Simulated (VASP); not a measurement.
# CdS (F-43m) in VASP: single point with HSE06

Aim: the single point of CdS with HSE06.

All numbers are computed with VASP 6.6.1; they aren't measurements. Logs are shortened: lines on timing, memory, paths and dates and some standing lists are left out, and cuts for length are marked.

### Step 1. The cell of the first run

Symmetry: F-43m, No. 216, cubic system. The conventional cell has a = 5.833 Å, b = 5.833 Å, c = 5.833 Å, α = 90.00°, β = 90.00°, γ = 90.00°. Cd (site symmetry -43m) has 4 S at 2.53 Å within 3.3 Å. Within 3.3 Å of S (site symmetry -43m) lie 4 Cd at 2.53 Å.

### Step 2. Single point, HSE06

POSCAR

```
CdS
1.0
    0.0000000000      2.9165000000      2.9165000000
    2.9165000000      0.0000000000      2.9165000000
    2.9165000000      2.9165000000      0.0000000000
Cd S
1 1
Direct
    0.0000000000      0.0000000000      0.0000000000
    0.2500000000      0.2500000000      0.2500000000
```

INCAR.step1

```
SYSTEM = CdS
PREC = Accurate
ENCUT = 520
EDIFF = 1E-5
ISMEAR = -1
SIGMA = 0.02
LREAL = .False.
LASPH = .True.
NELM = 60
ALGO = Normal
ISIF = 2
LWAVE = .True.
LCHARG = .False.
NBANDS = 16
GGA = PE
LUSENCCL = .False.
```

INCAR.step2

```
SYSTEM = CdS
PREC = Accurate
ENCUT = 520
EDIFF = 1E-7
ISMEAR = -1
SIGMA = 0.02
LREAL = .False.
LASPH = .True.
NELM = 60
ALGO = Normal
ISIF = 2
LWAVE = .False.
LCHARG = .False.
GGA = PE
LHFCALC = .True.
HFSCREEN = 0.2079
PRECFOCK = Normal
NBANDS = 16
ISTART = 1
LUSENCCL = .False.
```

KPOINTS

```
Automatic mesh
0
Gamma
  6 6 6
  0 0 0
```

Potentials or basis: VASP PAW PBE potentials, release 64 (Cd, S).

The run is started by

```
> cat potpaw_PBE.64/Cd/POTCAR potpaw_PBE.64/S/POTCAR > POTCAR
> cp INCAR.step1 INCAR
> mpirun -np 1 vasp_std > vasp.out
> cp INCAR.step2 INCAR
> mpirun -np 1 vasp_std > vasp.out
```

OUTCAR:

```text
SYSTEM = CdS
   PREC = Accurate
   ENCUT = 520
   EDIFF = 1E-7
   ISMEAR = -1
   LREAL = .False.
   LASPH = .True.
   NELM = 60
   ISIF = 2
   GGA = PE
   LHFCALC = .True.
   HFSCREEN = 0.2079
   PRECFOCK = Normal
   ISTART = 1

 ion  position               nearest neighbor table
   1  0.000  0.000  0.000-   2 2.53   2 2.53   2 2.53   2 2.53
   2  0.250  0.250  0.250-   1 2.53   1 2.53   1 2.53   1 2.53

  LATTYP: Found a face centered cubic cell.
 ALAT       =     5.8330000000

  Lattice vectors:

 A1 = (   0.0000000000,   2.9165000000,   2.9165000000)
 A2 = (   2.9165000000,   0.0000000000,   2.9165000000)
 A3 = (   2.9165000000,   2.9165000000,   0.0000000000)

Analysis of symmetry for initial positions (statically):
=====================================================================
 Subroutine PRICEL returns:
 Original cell was already a primitive cell.

 Routine SETGRP: Setting up the symmetry group for a
 face centered cubic supercell.

 Subroutine GETGRP returns: Found 24 space group operations
 (whereof 24 operations were pure point group operations)
 out of a pool of 48 trial point group operations.

The static configuration has the point symmetry T_d .

Analysis of symmetry for dynamics (positions and initial velocities):
=====================================================================
 Subroutine PRICEL returns:
 Original cell was already a primitive cell.

 Routine SETGRP: Setting up the symmetry group for a
 face centered cubic supercell.

 Subroutine GETGRP returns: Found 24 space group operations
 (whereof 24 operations were pure point group operations)
 out of a pool of 48 trial point group operations.

The dynamic configuration has the point symmetry T_d .

 Subroutine INISYM returns: Found 24 space group operations
 (whereof 24 operations are pure point group operations),
 and found     1 'primitive' translations

----------------------------------------------------------------------------------------

                                     Primitive cell

  volume of cell :      49.6153

  direct lattice vectors                    reciprocal lattice vectors
     0.000000000  2.916500000  2.916500000    -0.171438368  0.171438368  0.171438368
     2.916500000  0.000000000  2.916500000     0.171438368 -0.171438368  0.171438368
     2.916500000  2.916500000  0.000000000     0.171438368  0.171438368 -0.171438368

  length of vectors
     4.124553855  4.124553855  4.124553855     0.296939964  0.296939964  0.296939964

  position of ions in fractional coordinates (direct lattice)
     0.000000000  0.000000000  0.000000000
     0.250000000  0.250000000  0.250000000

  ion indices of the primitive-cell ions
   primitive index   ion index
                 1           1
                 2           2

----------------------------------------------------------------------------------------

 KPOINTS: Automatic mesh

Automatic generation of k-mesh.
 Grid dimensions read from file:
 generate k-points for:    6    6    6

 Generating k-lattice:

  Cartesian coordinates                     Fractional coordinates (reciprocal lattice)
    -0.028573061  0.028573061  0.028573061     0.166666667  0.000000000  0.000000000
     0.028573061 -0.028573061  0.028573061     0.000000000  0.166666667  0.000000000
     0.028573061  0.028573061 -0.028573061     0.000000000  0.000000000  0.166666667

  Length of vectors
     0.049489994  0.049489994  0.049489994

  Shift w.r.t. Gamma in fractional coordinates (k-lattice)
     0.000000000  0.000000000  0.000000000

 Subroutine IBZKPT returns following result:
 ===========================================

 Found     16 irreducible k-points:

 Following reciprocal coordinates:
            Coordinates               Weight
  0.000000  0.000000  0.000000      1.000000
  0.166667  0.000000  0.000000      8.000000
  0.333333  0.000000  0.000000      8.000000
  0.500000  0.000000  0.000000      4.000000
  0.166667  0.166667  0.000000      6.000000
  0.333333  0.166667  0.000000     24.000000
[... 8 lines left out ...]
 -0.333333  0.333333  0.166667     24.000000
 -0.333333  0.500000  0.166667     12.000000
   k-points           NKPTS =     16   k-points in BZ     NKDIM =    216   number of bands    NBANDS=     16
   number of dos      NEDOS =    301   number of ions     NIONS =      2
   total plane-waves  NPLWV =  32768
   dimension x,y,z NGX =    32 NGY =   32 NGZ =   32
   dimension x,y,z NGXF=    64 NGYF=   64 NGZF=   64
   ions per type =               1   1
   NGX,Y,Z   is equivalent  to a cutoff of  12.90, 12.90, 12.90 a.u.
   NGXF,Y,Z  is equivalent  to a cutoff of  25.80, 25.80, 25.80 a.u.
 SYSTEM =  CdS
   PREC   = accura    normal or accurate (medium, high low for compatibility)
   ISTART =      1    job   : 0-new  1-cont  2-samecut
   ICHARG =      0    charge: 1-file 2-atom 10-const
   ISPIN  =      1    spin polarized calculation?
   LNONCOLLINEAR =      F non collinear calculations
   LSORBIT =      F    spin-orbit coupling
   LASPH  =      T    aspherical Exc in radial PAW
   ENCUT  =  520.0 eV  38.22 Ry    6.18 a.u.   7.67  7.67  7.67*2*pi/ulx,y,z
   NELM   =     60;   NELMIN=  2; NELMDL=  0     # of ELM steps
   EDIFF  = 0.1E-06   stopping-criterion for ELM
   LREAL  =      F    real-space projection
   EDIFFG = 0.1E-05   stopping-criterion for IOM
   NSW    =      0    number of steps for IOM
   IBRION =     -1    ionic relax: 0-MD 1-quasi-New 2-CG
   NFREE  =      0    steps in history (QN), initial steepest desc. (CG)
   ISIF   =      2    stress and relaxation
   ISYM   =      3    0-nonsym 1-usesym 2-fastsym
   POTIM  = 0.5000    time-step for ionic-motion
   TEBEG  =    0.0;   TEEND  =   0.0 temperature during run
   PSTRESS=    0.0 pullay stress
   NELECT =      18.0000    total number of electrons
   NUPDOWN=      -1.0000    fix difference up-down
   EMIN   =  10.00;   EMAX   =-10.00  energy-range for DOS
   EFERMI =   0.00;   METHOD = LEGACY
   ISMEAR =    -1;   SIGMA  =   0.02  broadening in eV -4-tet -1-fermi 0-gaus
   EFERMI_NEDOS =   21; number of points for ismear=-14 and -15
   IALGO  =     38    algorithm
   IMIX   =      1    mixing-type and parameters
     AMIX     =   0.40;   BMIX     =  1.00
     AMIX_MAG =   1.60;   BMIX_MAG =  1.00
  volume/ion in A,a.u.               =      24.81       167.41
  Fermi-wavevector in a.u.,A,eV,Ry     =   1.167599  2.206442 18.548649  1.363287
  Thomas-Fermi vector in A             =   2.304097
   LORBIT       =      0    0 simple, 1 ext, 2 COOP (PROOUT), +10 PAW based schemes
   GGA     = PE    functional components
   LHFCALC =     T    Hartree Fock is set to
   PRECFOCK=normal    Normal, Fast or Accurate (Low or Medium for compatibility)
   ENCUT4O =  -1.0   cutoff for four orbital integrals eV
   NKREDX  =     1    reduce k-point grid by
   NKREDY  =     1    reduce k-point grid by
   NKREDZ  =     1    reduce k-point grid by
   AEXX    =    0.2500 exact exchange contribution
   HFSCREEN=    0.2079 screening length (either q_TF or 0.3 A-1)
   HFSCREENC=   0.2079 screening length for correlation (either q_TF or 0.3 A-1)
   ENCUTFOCK=  -1.0 apply spherical cutoff to Coloumb kernel
   IVDW    =     0    specifies the selected vdW correction
   LEPSILON=     F    determine dielectric tensor
   LRPA    =     F    only Hartree local field effects (RPA)
 non-spin polarized calculation
  energy-cutoff  :      520.00
  volume of cell :       49.62
 maximum number of plane-waves:      1363
 NGX is ok and might be reduce to    32
  NGX = 24; NGY = 24; NGZ = 24

 number of electron      18.0000004 magnetization

 Free energy of the ion-electron system (eV)
  ---------------------------------------------------
  ext. energy  EPLUGINS =         0.00000000
  ---------------------------------------------------
  free energy    TOTEN  =        -7.61092333 eV

  energy without entropy =       -7.61092333  energy(sigma->0) =       -7.61092333

 E-fermi :   1.0565     XC(G=0):  -7.5923

 val. band max:        0.6643339923   @ k =   0.0000   0.0000   0.0000
 cond. band min:       2.8331838489   @ k =   0.0000   0.0000   0.0000
 fundamental gap:      2.1688498566
 Fermi energy:         1.0564640722

 k-point     1 :       0.0000    0.0000    0.0000
  band No.  band energies     occupation
      1     -12.8977      2.00000
      2      -8.1880      2.00000
      3      -8.1880      2.00000
      4      -8.1880      2.00000
      5      -7.7038      2.00000
      6      -7.7038      2.00000
[... 8 lines left out ...]
     15      13.4590      0.00000
     16      13.4590      0.00000

 k-point     2 :       0.1667    0.0000    0.0000
  band No.  band energies     occupation
      1     -12.7833      2.00000
      2      -8.1503      2.00000
      3      -8.1503      2.00000
      4      -8.0738      2.00000
      5      -7.7046      2.00000
      6      -7.7046      2.00000
[... 8 lines left out ...]
     15      12.5795      0.00000
     16      13.6922      0.00000

 k-point     3 :       0.3333    0.0000    0.0000
  band No.  band energies     occupation
      1     -12.5556      2.00000
      2      -8.0881      2.00000
      3      -8.0881      2.00000
      4      -7.6888      2.00000
      5      -7.6888      2.00000
      6      -7.6729      2.00000
[... 8 lines left out ...]
     15      13.0612      0.00000
     16      13.0612      0.00000

 k-point     4 :       0.5000    0.0000    0.0000
  band No.  band energies     occupation
      1     -12.4439      2.00000
      2      -8.0661      2.00000
      3      -8.0661      2.00000
      4      -7.6693      2.00000
      5      -7.6693      2.00000
      6      -7.2871      2.00000
[... 8 lines left out ...]
     15      14.6455      0.00000
     16      14.6455      0.00000
[... 172 lines left out ...]
 k-point    14 :       0.5000    0.3333    0.1667
  band No.  band energies     occupation
      1     -12.4119      2.00000
      2      -7.9984      2.00000
      3      -7.9863      2.00000
      4      -7.7947      2.00000
      5      -7.6661      2.00000
      6      -7.3654      2.00000
[... 8 lines left out ...]
     15      15.1067      0.00000
     16      15.3928      0.00000

 k-point    15 :      -0.3333    0.3333    0.1667
  band No.  band energies     occupation
      1     -12.3416      2.00000
      2      -7.9911      2.00000
      3      -7.9509      2.00000
      4      -7.7464      2.00000
      5      -7.6863      2.00000
      6      -7.0969      2.00000
[... 8 lines left out ...]
     15      14.4951      0.00000
     16      15.4910      0.00000

 k-point    16 :      -0.3333    0.5000    0.1667
  band No.  band energies     occupation
      1     -12.3071      2.00000
      2      -7.9456      2.00000
      3      -7.9195      2.00000
      4      -7.7849      2.00000
      5      -7.6636      2.00000
      6      -7.0620      2.00000
[... 8 lines left out ...]
     15      15.3516      0.00000
     16      15.3836      0.00000

------------------------ aborting loop because EDIFF is reached ----------------------------------------

  FORCE on cell =-STRESS in cart. coord.  units (eV):
  Direction    XX          YY          ZZ          XY          YZ          ZX
  --------------------------------------------------------------------------------------
  -------------------------------------------------------------------------------------
  Total        0.6319728      0.6319728      0.6319728     -0.0000000     -0.0000000     -0.0000000
  in kB       20.4076524     20.4076524     20.4076524     -0.0000000     -0.0000000     -0.0000000
  external PRESSURE =      20.4076524 kB  Pullay stress =       0.0000000 kB

 VOLUME and BASIS-vectors are now :
 -----------------------------------------------------------------------------
  energy-cutoff  :      520.00
  volume of cell :       49.62
      direct lattice vectors                 reciprocal lattice vectors
     0.000000000  2.916500000  2.916500000    -0.171438368  0.171438368  0.171438368
     2.916500000  0.000000000  2.916500000     0.171438368 -0.171438368  0.171438368
     2.916500000  2.916500000  0.000000000     0.171438368  0.171438368 -0.171438368

 POSITION                                       TOTAL-FORCE (eV/Angst)
 -----------------------------------------------------------------------------------
      0.00000      0.00000      0.00000        -0.000000     -0.000000     -0.000000
      1.45825      1.45825      1.45825         0.000000      0.000000      0.000000
 -----------------------------------------------------------------------------------
    total drift:                                0.000015      0.000016      0.000010

  FREE ENERGIE OF THE ION-ELECTRON SYSTEM (eV)
  ---------------------------------------------------
  free  energy   TOTEN  =        -7.6109233323 eV

  energy  without entropy=       -7.6109233323  energy(sigma->0) =       -7.61092333
```

Wall time 59 min (1 × NVIDIA H100 80GB with 1 thread of AMD EPYC 7R13 (Zen 3), shared host); peak memory 1.2 GiB.

What came out:

```yaml
Free_energy: -7.6109 eV
Pressure: 2.0 GPa
Band_gap_on_the_k_mesh: 2.17 eV
```

Caveat: the PAW data sets were made with another functional, which shifts forces and pressure a little.
